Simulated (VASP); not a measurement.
The system is Cs2SnF6.

```xyz
9
Lattice="6.3044 0.0000 0.0000 -3.1522 5.4598 0.0000 0.0000 0.0000 5.0040" Properties=species:S:1:pos:R:3 pbc="T T T"
Cs    0.0000    3.6399    1.5165
Cs    3.1522    1.8199    3.4875
Sn    0.0000    0.0000    0.0000
F     1.7179    4.6317    3.9080
F     0.0000    1.6562    3.9080
F    -1.7179    4.6317    3.9080
F     1.4343    0.8281    1.0960
F     3.1522    3.8036    1.0960
F     4.8701    0.8281    1.0960
```

The cell comes from a database or a generator and needn't be the stable form of this composition.

* Program: VASP 6.6.1
* Task: single point
* Functional: PBE
* Potentials or basis: VASP PAW PBE potentials, release 64 (Cs_sv, Sn_d, F)
* Cutoff: 520 eV
* k mesh: 5 × 5 × 6
* Occupations: fermi-dirac, width 0.05 eV
* Spin: no spin polarisation


The same run follows on a disturbed copy (atoms moved at random, drawn with an rms of 0.05 Å):

```
Cs Sn F
1.0
     6.30441    0.00000    0.00000
    -3.15221    5.45978    0.00000
     0.00000    0.00000    5.00400
Cs Sn F
2 1 6
Direct
  0.33736 0.66726 0.29844
  0.66005 0.32725 0.68643
  0.99840 0.99344 0.99994
  0.70474 0.85051 0.78144
  0.16628 0.30913 0.77920
  0.15381 0.85240 0.78117
  0.31190 0.14776 0.21641
  0.85236 0.70618 0.21254
  0.85176 0.15081 0.21820
```

Problem. What does the disturbed cell give?

Solution. The energy moves by +19.5 meV/atom; pressure 4.4 GPa; largest force 2.944 eV/Å; band gap on the k mesh 5.68 eV, direct.

Forces in eV/Å, atoms in the order of the input:
```
Cs  -0.037 -0.079  0.010
Cs   0.089  0.029  0.060
Sn   0.628  2.844 -0.433
F   -0.912 -0.457 -0.751
F   -0.143 -0.240  0.176
F    0.704 -0.494 -0.599
F   -0.076  0.020  0.035
F    0.033 -1.859  1.291
F   -0.288  0.237  0.210
```

Stress tensor (GPa, compression positive):
```
 4.13 -0.25 -0.05
-0.25  4.75 -0.42
-0.05 -0.42  4.26
```

Caveats: spin-orbit coupling is left out, which moves the levels of the heavy elements; an odd mesh through Γ misses points on the zone boundary, where band edges often lie.

Of two timed runs behind this (PBE single point; inputs of 9 atoms), the shorter took 98 s of wall time and the longer 5.1 min, on one MPI rank of Intel Xeon 6975P-C (Granite Rapids). Launch command: `mpirun -np 1 vasp_std > vasp.out`. The hosts were shared with other jobs.
